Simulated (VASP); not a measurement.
# TlBi (Pm-3m) in VASP: single point with r2SCAN

Aim: the single point of TlBi with r2SCAN.

Everything below comes from runs of VASP 6.6.1. Logs are shortened: lines on timing, memory, paths and dates and some standing lists are left out, and cuts for length are marked.

### Step 1. The cell of the first run

The structure is cubic, space group Pm-3m (No. 221). The conventional cell has a = 3.992 Å, b = 3.992 Å, c = 3.992 Å, α = 90.00°, β = 90.00°, γ = 90.00°. Tl (site symmetry m-3m) has 8 Bi at 3.46 Å and 6 Tl at 3.99 Å within 4.5 Å. Bi (site symmetry m-3m) has 8 Tl at 3.46 Å and 6 Bi at 3.99 Å within 4.5 Å.

### Step 2. Single point, r2SCAN

Contents of POSCAR:

```
TlBi
1.0
    3.9917100000      0.0000000000      0.0000000000
    0.0000000000      3.9917100000      0.0000000000
    0.0000000000      0.0000000000      3.9917100000
Tl Bi
1 1
Direct
    0.0000000000      0.0000000000      0.0000000000
    0.5000000000      0.5000000000      0.5000000000
```

Contents of INCAR.step1:

```
SYSTEM = TlBi
ALGO = Normal ; EDIFF = 1E-4
ENCUT = 520 ; GGA = PE
ISMEAR = -1 ; LASPH = .True.
LCHARG = .False. ; LREAL = .False.
LWAVE = .True. ; NBANDS = 21
NELM = 60 ; PREC = Accurate
SIGMA = 0.1
```

Contents of INCAR.step2:

```
SYSTEM = TlBi
ALGO = Normal ; EDIFF = 1E-6
ENCUT = 520 ; ISIF = 2
ISMEAR = -1 ; ISTART = 1
LASPH = .True. ; LCHARG = .False.
LMIXTAU = .True. ; LREAL = .False.
LWAVE = .False. ; METAGGA = R2SCAN
NBANDS = 21 ; NELM = 60
PREC = Accurate ; SIGMA = 0.1
```

Contents of KPOINTS:

```
k-points
0
Gamma
  6 6 6
  0 0 0
```

Potentials or basis: VASP PAW PBE potentials, release 64 (Tl_d, Bi_d).

Command:

```
> cat potpaw_PBE.64/Tl_d/POTCAR potpaw_PBE.64/Bi_d/POTCAR > POTCAR
> cp INCAR.step1 INCAR
> mpirun -np 1 vasp_std > vasp.out
> cp INCAR.step2 INCAR
> mpirun -np 1 vasp_std > vasp.out
```

OUTCAR:

```text
SYSTEM = TlBi
   EDIFF = 1E-6
   ENCUT = 520
   ISIF = 2
   ISMEAR = -1
   ISTART = 1
   LASPH = .True.
   LREAL = .False.
   METAGGA = R2SCAN
   NELM = 60
   PREC = Accurate

 ion  position               nearest neighbor table
   1  0.000  0.000  0.000-   2 3.46   2 3.46   2 3.46   2 3.46   2 3.46   2 3.46   2 3.46   2 3.46

   2  0.500  0.500  0.500-   1 3.46   1 3.46   1 3.46   1 3.46   1 3.46   1 3.46   1 3.46   1 3.46

  LATTYP: Found a simple cubic cell.
 ALAT       =     3.9917100000

  Lattice vectors:

 A1 = (   3.9917100000,   0.0000000000,   0.0000000000)
 A2 = (   0.0000000000,   3.9917100000,   0.0000000000)
 A3 = (   0.0000000000,   0.0000000000,   3.9917100000)

Analysis of symmetry for initial positions (statically):
=====================================================================
 Subroutine PRICEL returns:
 Original cell was already a primitive cell.

 Routine SETGRP: Setting up the symmetry group for a
 simple cubic supercell.

 Subroutine GETGRP returns: Found 48 space group operations
 (whereof 48 operations were pure point group operations)
 out of a pool of 48 trial point group operations.

The static configuration has the point symmetry O_h .

Analysis of symmetry for dynamics (positions and initial velocities):
=====================================================================
 Subroutine PRICEL returns:
 Original cell was already a primitive cell.

 Routine SETGRP: Setting up the symmetry group for a
 simple cubic supercell.

 Subroutine GETGRP returns: Found 48 space group operations
 (whereof 48 operations were pure point group operations)
 out of a pool of 48 trial point group operations.

The dynamic configuration has the point symmetry O_h .

 Subroutine INISYM returns: Found 48 space group operations
 (whereof 48 operations are pure point group operations),
 and found     1 'primitive' translations

----------------------------------------------------------------------------------------

                                     Primitive cell

  volume of cell :      63.6029

  direct lattice vectors                    reciprocal lattice vectors
     3.991710000  0.000000000  0.000000000     0.250519201  0.000000000  0.000000000
     0.000000000  3.991710000  0.000000000     0.000000000  0.250519201  0.000000000
     0.000000000  0.000000000  3.991710000     0.000000000  0.000000000  0.250519201

  length of vectors
     3.991710000  3.991710000  3.991710000     0.250519201  0.250519201  0.250519201

  position of ions in fractional coordinates (direct lattice)
     0.000000000  0.000000000  0.000000000
     0.500000000  0.500000000  0.500000000

  ion indices of the primitive-cell ions
   primitive index   ion index
                 1           1
                 2           2

----------------------------------------------------------------------------------------

 KPOINTS: k-points

Automatic generation of k-mesh.
 Grid dimensions read from file:
 generate k-points for:    6    6    6

 Generating k-lattice:

  Cartesian coordinates                     Fractional coordinates (reciprocal lattice)
     0.041753200  0.000000000  0.000000000     0.166666667  0.000000000  0.000000000
     0.000000000  0.041753200  0.000000000     0.000000000  0.166666667  0.000000000
     0.000000000  0.000000000  0.041753200     0.000000000  0.000000000  0.166666667

  Length of vectors
     0.041753200  0.041753200  0.041753200

  Shift w.r.t. Gamma in fractional coordinates (k-lattice)
     0.000000000  0.000000000  0.000000000

 Subroutine IBZKPT returns following result:
 ===========================================

 Found     20 irreducible k-points:

 Following reciprocal coordinates:
            Coordinates               Weight
  0.000000  0.000000  0.000000      1.000000
  0.166667  0.000000  0.000000      6.000000
  0.333333  0.000000  0.000000      6.000000
  0.500000  0.000000  0.000000      3.000000
  0.166667  0.166667  0.000000     12.000000
  0.333333  0.166667  0.000000     24.000000
[... 12 lines left out ...]
  0.500000  0.500000  0.333333      6.000000
  0.500000  0.500000  0.500000      1.000000
   k-points           NKPTS =     20   k-points in BZ     NKDIM =     20   number of bands    NBANDS=     21
   number of dos      NEDOS =    301   number of ions     NIONS =      2
   total plane-waves  NPLWV =  27000
   dimension x,y,z NGX =    30 NGY =   30 NGZ =   30
   dimension x,y,z NGXF=    60 NGYF=   60 NGZF=   60
   ions per type =               1   1
   NGX,Y,Z   is equivalent  to a cutoff of  12.49, 12.49, 12.49 a.u.
   NGXF,Y,Z  is equivalent  to a cutoff of  24.99, 24.99, 24.99 a.u.
 SYSTEM =  TlBi
   PREC   = accura    normal or accurate (medium, high low for compatibility)
   ISTART =      1    job   : 0-new  1-cont  2-samecut
   ICHARG =      0    charge: 1-file 2-atom 10-const
   ISPIN  =      1    spin polarized calculation?
   LNONCOLLINEAR =      F non collinear calculations
   LSORBIT =      F    spin-orbit coupling
   LASPH  =      T    aspherical Exc in radial PAW
   ENCUT  =  520.0 eV  38.22 Ry    6.18 a.u.   7.42  7.42  7.42*2*pi/ulx,y,z
   NELM   =     60;   NELMIN=  2; NELMDL=  0     # of ELM steps
   EDIFF  = 0.1E-05   stopping-criterion for ELM
   LREAL  =      F    real-space projection
   EDIFFG = 0.1E-04   stopping-criterion for IOM
   NSW    =      0    number of steps for IOM
   IBRION =     -1    ionic relax: 0-MD 1-quasi-New 2-CG
   NFREE  =      0    steps in history (QN), initial steepest desc. (CG)
   ISIF   =      2    stress and relaxation
   ISYM   =      2    0-nonsym 1-usesym 2-fastsym
   POTIM  = 0.5000    time-step for ionic-motion
   TEBEG  =    0.0;   TEEND  =   0.0 temperature during run
   PSTRESS=    0.0 pullay stress
   NELECT =      28.0000    total number of electrons
   NUPDOWN=      -1.0000    fix difference up-down
   EMIN   =  10.00;   EMAX   =-10.00  energy-range for DOS
   EFERMI =   0.00;   METHOD = LEGACY
   ISMEAR =    -1;   SIGMA  =   0.10  broadening in eV -4-tet -1-fermi 0-gaus
   EFERMI_NEDOS =   21; number of points for ismear=-14 and -15
   IALGO  =     38    algorithm
   IMIX   =      4    mixing-type and parameters
     AMIX     =   0.40;   BMIX     =  1.00
     AMIX_MAG =   1.60;   BMIX_MAG =  1.00
  volume/ion in A,a.u.               =      31.80       214.61
  Fermi-wavevector in a.u.,A,eV,Ry     =   1.245380  2.353427 21.102244  1.550971
  Thomas-Fermi vector in A             =   2.379605
   LORBIT       =      0    0 simple, 1 ext, 2 COOP (PROOUT), +10 PAW based schemes
   METAGGA = R2SCAN    functional components
   LHFCALC =     F    Hartree Fock is set to
   AEXX    =    0.0000 exact exchange contribution
   IVDW    =     0    specifies the selected vdW correction
   LEPSILON=     F    determine dielectric tensor
   LRPA    =     F    only Hartree local field effects (RPA)
 non-spin polarized calculation
  energy-cutoff  :      520.00
  volume of cell :       63.60
 maximum number of plane-waves:      1743
 NGX is ok and might be reduce to    30
   NGX = 15   NGY = 15   NGZ = 15

 number of electron      28.0000023 magnetization

 Free energy of the ion-electron system (eV)
  ---------------------------------------------------
  ext. energy  EPLUGINS =         0.00000000
  ---------------------------------------------------
  free energy    TOTEN  =      -111.46260098 eV

  energy without entropy =     -111.42995216  energy(sigma->0) =     -111.44627657

 E-fermi :   6.3298     XC(G=0): -10.6012

 val. band max:        6.2355170305   @ k =   0.1667   0.0000   0.0000
 cond. band min:       6.4991043973   @ k =   0.3333   0.0000   0.0000
 fundamental gap:      0.2635873668
 Fermi energy:         6.3298421084

 k-point     1 :       0.0000    0.0000    0.0000
  band No.  band energies     occupation
      1     -17.1172      2.00000
      2     -17.1172      2.00000
      3     -17.0859      2.00000
      4     -17.0859      2.00000
      5     -17.0859      2.00000
      6      -6.1335      2.00000
[... 13 lines left out ...]
     20      14.3816      0.00000
     21      18.5312      0.00000

 k-point     2 :       0.1667    0.0000    0.0000
  band No.  band energies     occupation
      1     -17.1168      2.00000
      2     -17.1070      2.00000
      3     -17.0886      2.00000
      4     -17.0886      2.00000
      5     -17.0854      2.00000
      6      -5.9218      2.00000
[... 13 lines left out ...]
     20      13.4489      0.00000
     21      17.0687      0.00000

 k-point     3 :       0.3333    0.0000    0.0000
  band No.  band energies     occupation
      1     -17.1159      2.00000
      2     -17.0941      2.00000
      3     -17.0941      2.00000
      4     -17.0864      2.00000
      5     -17.0846      2.00000
      6      -5.4856      2.00000
[... 13 lines left out ...]
     20      15.3050      0.00000
     21      16.6013      0.00000

 k-point     4 :       0.5000    0.0000    0.0000
  band No.  band energies     occupation
      1     -17.1154      2.00000
      2     -17.0967      2.00000
      3     -17.0967      2.00000
      4     -17.0842      2.00000
      5     -17.0761      2.00000
      6      -5.4835      2.00000
[... 13 lines left out ...]
     20      14.4050      0.00000
     21      20.2789      0.00000

 k-point     5 :       0.1667    0.1667    0.0000
  band No.  band energies     occupation
      1     -17.1115      2.00000
      2     -17.1015      2.00000
      3     -17.0916      2.00000
      4     -17.0886      2.00000
      5     -17.0880      2.00000
      6      -5.7837      2.00000
[... 13 lines left out ...]
     20      14.1409      0.00000
     21      16.5287      0.00000
[... 286 lines left out ...]
     20      18.5892      0.00000
     21      18.5892      0.00000

 k-point    18 :       0.5000    0.3333    0.3333
  band No.  band energies     occupation
      1     -17.1071      2.00000
      2     -17.1060      2.00000
      3     -17.1028      2.00000
      4     -17.0689      2.00000
      5     -17.0586      2.00000
      6      -5.6364      2.00000
[... 13 lines left out ...]
     20      19.1615      0.00000
     21      19.8575      0.00000

 k-point    19 :       0.5000    0.5000    0.3333
  band No.  band energies     occupation
      1     -17.1098      2.00000
      2     -17.1059      2.00000
      3     -17.1059      2.00000
      4     -17.0636      2.00000
      5     -17.0532      2.00000
      6      -5.6081      2.00000
[... 13 lines left out ...]
     20      21.5562      0.00000
     21      21.5562      0.00000

 k-point    20 :       0.5000    0.5000    0.5000
  band No.  band energies     occupation
      1     -17.1090      2.00000
      2     -17.1090      2.00000
      3     -17.1090      2.00000
      4     -17.0530      2.00000
      5     -17.0530      2.00000
      6      -5.5090      2.00000
[... 13 lines left out ...]
     20      22.7556      0.00000
     21      22.7556      0.00000

------------------------ aborting loop because EDIFF is reached ----------------------------------------

  FORCE on cell =-STRESS in cart. coord.  units (eV):
  Direction    XX          YY          ZZ          XY          YZ          ZX
  --------------------------------------------------------------------------------------
  -------------------------------------------------------------------------------------
  Total       -0.4552622     -0.4552622     -0.4552622     -0.0000000     -0.0000000     -0.0000000
  in kB      -11.4681999    -11.4681999    -11.4681999     -0.0000000     -0.0000000     -0.0000000
  external PRESSURE =     -11.4681999 kB  Pullay stress =       0.0000000 kB

 VOLUME and BASIS-vectors are now :
 -----------------------------------------------------------------------------
  energy-cutoff  :      520.00
  volume of cell :       63.60
      direct lattice vectors                 reciprocal lattice vectors
     3.991710000  0.000000000  0.000000000     0.250519201  0.000000000  0.000000000
     0.000000000  3.991710000  0.000000000     0.000000000  0.250519201  0.000000000
     0.000000000  0.000000000  3.991710000     0.000000000  0.000000000  0.250519201

 POSITION                                       TOTAL-FORCE (eV/Angst)
 -----------------------------------------------------------------------------------
      0.00000      0.00000      0.00000         0.000000      0.000000      0.000000
      1.99585      1.99585      1.99585         0.000000      0.000000      0.000000
 -----------------------------------------------------------------------------------
    total drift:                                0.000000      0.000000      0.000000

  FREE ENERGIE OF THE ION-ELECTRON SYSTEM (eV)
  ---------------------------------------------------
  free  energy   TOTEN  =      -111.4626009820 eV

  energy  without entropy=     -111.4299521647  energy(sigma->0) =     -111.44627657
```

Wall time 2.3 min (1 thread of AMD EPYC 7R13, shared host); peak memory 0.15 GiB.

Results:

| Quantity | Value |
| --- | --- |
| Free energy | -111.4626 eV |
| Pressure | -1.1 GPa |
| Band gap on the k mesh | zero (bands 14 and 15 overlap by 3.02 eV) |

Levels at points of the mesh, in eV from the Fermi level:
```csv
k point,band 11,band 12,band 13,band 14,band 15,band 16,band 17,band 18
"(0.00, 0.00, 0.00)",-11.66,-4.66,-0.41,-0.41,-0.41,5.35,5.35,8.05
"(0.50, 0.00, 0.00)",-11.34,-7.45,1.25,1.45,1.45,1.75,4.18,4.18
"(0.50, 0.50, 0.00)",-10.05,-5.52,-3.81,-3.81,1.89,5.49,5.75,5.75
"(0.50, 0.50, 0.50)",-10.05,-4.52,-1.57,-1.57,-1.57,0.35,0.35,0.35
```

Caveat: the PAW data sets were made with another functional, which shifts forces and pressure a little; spin-orbit coupling is left out, which moves the levels of the heavy elements.
